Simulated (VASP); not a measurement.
# SiC, density of states: which settings are enough?

SiC, P6_3mc (no. 186), 4 atoms in the cell. RevPBE; PAW potentials Si, C (PBE set). VASP 6.6.1.

Wanted: density of states by 0.5 eV bins within 20 %.

What the run is for: density of states; Accuracy asked: screening; k mesh of the density: 8 × 8 × 5.

POSCAR:
```
SiC
1.0
    3.0760000000      0.0000000000      0.0000000000
   -1.5380000000      2.6638941420      0.0000000000
    0.0000000000      0.0000000000      5.0480000000
Si C
2 2
Direct
    0.6666666667      0.3333333333      0.5000000000
    0.3333333333      0.6666666667      0.0000000000
    0.6666666667      0.3333333333      0.8850000000
    0.3333333333      0.6666666667      0.3850000000
```

The series start from Plane-wave cutoff (eV): 460; k-point mesh: 14 × 14 × 7; Energy points (NEDOS): 2001; Occupations for the DOS: ISMEAR=-5; Electronic threshold (eV): 1e-6; Precision mode (PREC): Accurate. Each series keeps the choices made before it, and each single choice may use up half of a tolerance. Times cover all steps of a run.

## Plane-wave cutoff (eV)

| Plane-wave cutoff (eV) | Density of states by 0.5 eV bins, largest deviation against the largest value | Time (s) |
|---|---|---|
| 320 | 0.77 % | 33 |
| 400 | 0.61 % | 46 |
| 460 | 0.044 % | 52 |
| 520 | 0.058 % | 50 |
| 640 (reference) | 0 % | 93 |

Chosen: 320, the loosest value from which every tighter one stays within half of the tolerance.

## k-point mesh

| k-point mesh | Density of states by 0.5 eV bins, largest deviation against the largest value | Time (s) |
|---|---|---|
| 6 × 6 × 3 | 15 % | 17 |
| 7 × 7 × 4 | 29 % | 19 |
| 9 × 9 × 5 | 11 % | 22 |
| 11 × 11 × 6 | 6.7 % | 29 |
| 14 × 14 × 7 | 4.3 % | 33 |
| 16 × 16 × 9 | 2.4 % | 44 |
| 20 × 20 × 11 | 2.4 % | 59 |
| 24 × 24 × 13 | 1.5 % | 70 |
| 30 × 30 × 16 (reference) | 0 % | 146 |

Chosen: 11 × 11 × 6.

## Energy points (NEDOS)

| Energy points (NEDOS) | Density of states by 0.5 eV bins, largest deviation against the largest value | Time (s) |
|---|---|---|
| 301 | 0.55 % | 26 |
| 501 | 0.18 % | 27 |
| 1001 | 0.14 % | 24 |
| 2001 | 0.046 % | 29 |
| 4001 (reference) | 0 % | 26 |

Chosen: 301.

## Occupations for the DOS

| Occupations for the DOS | Density of states by 0.5 eV bins, largest deviation against the largest value | Time (s) |
|---|---|---|
| ISMEAR=-5 | 0 % | 26 |
| ISMEAR=-4 | 0 % | 20 |
| ISMEAR=0 SIGMA=0.05 | 12 % | 22 |
| ISMEAR=0 SIGMA=0.1 | 11 % | 23 |
| ISMEAR=-15 SIGMA=0.025 | 0 % | 26 |

Chosen: ISMEAR=-5; no other choice that stays within half of the tolerance saves 30 % of the time.

## Electronic threshold (eV)

| Electronic threshold (eV) | Density of states by 0.5 eV bins, largest deviation against the largest value | Time (s) |
|---|---|---|
| 0.001 | 0.55 % | 18 |
| 0.0001 | 0.015 % | 23 |
| 1e-5 | 0.015 % | 20 |
| 1e-6 (reference) | 0 % | 26 |

Chosen: 0.001.

## Precision mode (PREC)

| Precision mode (PREC) | Density of states by 0.5 eV bins, largest deviation against the largest value | Time (s) |
|---|---|---|
| Normal | 0.015 % | 14 |
| Accurate (reference) | 0 % | 18 |

Chosen: Normal.

## All choices together

| Input | Density of states by 0.5 eV bins, largest deviation against the largest value | Time (s) |
|---|---|---|
| the program's defaults but for cutoff and precision (naive) | 37 % | 24 |
| chosen settings | 6.7 % | 14 |
| reference settings throughout | 0 % | 369 |

The tolerance is met.

## The input

INCAR.step1:
```
GGA = RE
ISMEAR = 0
SIGMA = 0.03
LWAVE = F
LCHARG = T
NBANDS = 28
PREC = Normal
LASPH = T
LREAL = F
ALGO = Normal
EDIFF = 0.001
NELM = 120
GGA_COMPAT = F
ENCUT = 320
EFERMI = MIDGAP
KPAR = 2
```

INCAR.step2, as INCAR.step1 but for:
```
- ISMEAR = 0
- SIGMA = 0.03
- LCHARG = T
+ ISMEAR = -5
+ LCHARG = F
+ NEDOS = 301
+ LORBIT = 11
+ EMIN = -7.2266
+ EMAX = 17.7734
+ ICHARG = 11
```

KPOINTS.step1:
```
k-points
0
Gamma
  8 8 5
```

KPOINTS.step2:
```
Automatic mesh
0
Gamma
  11 11 6
  0 0 0
```

Commands (each step's output is kept before the next begins):
```
cat potpaw_PBE.64/Si/POTCAR potpaw_PBE.64/C/POTCAR > POTCAR
cp INCAR.step1 INCAR
cp KPOINTS.step1 KPOINTS
mpirun -np 2 vasp_std > vasp.out
cp INCAR.step2 INCAR
cp KPOINTS.step2 KPOINTS
mpirun -np 2 vasp_std > vasp.out
```

Limits: The window of 12 eV cuts through a band, so the centre of the states depends on that edge.

The chosen input took VASP 6.6.1 14 s on 2 cores (Intel Xeon Platinum 8259CL @ 2.50GHz (Skylake/Cascade Lake)), a shared host.

## An input that fails: tetrahedra on too few k points

VASP's message: IBZKPT: tetrahedron method fails for NKPT<4. NKPT = 1.

k mesh: 14 × 14 × 7 becomes 1 × 1 × 1.

Changes against the starting input:
```
(step 2)
- NELM = 120
- KPAR = 2
+ NELM = 53
```
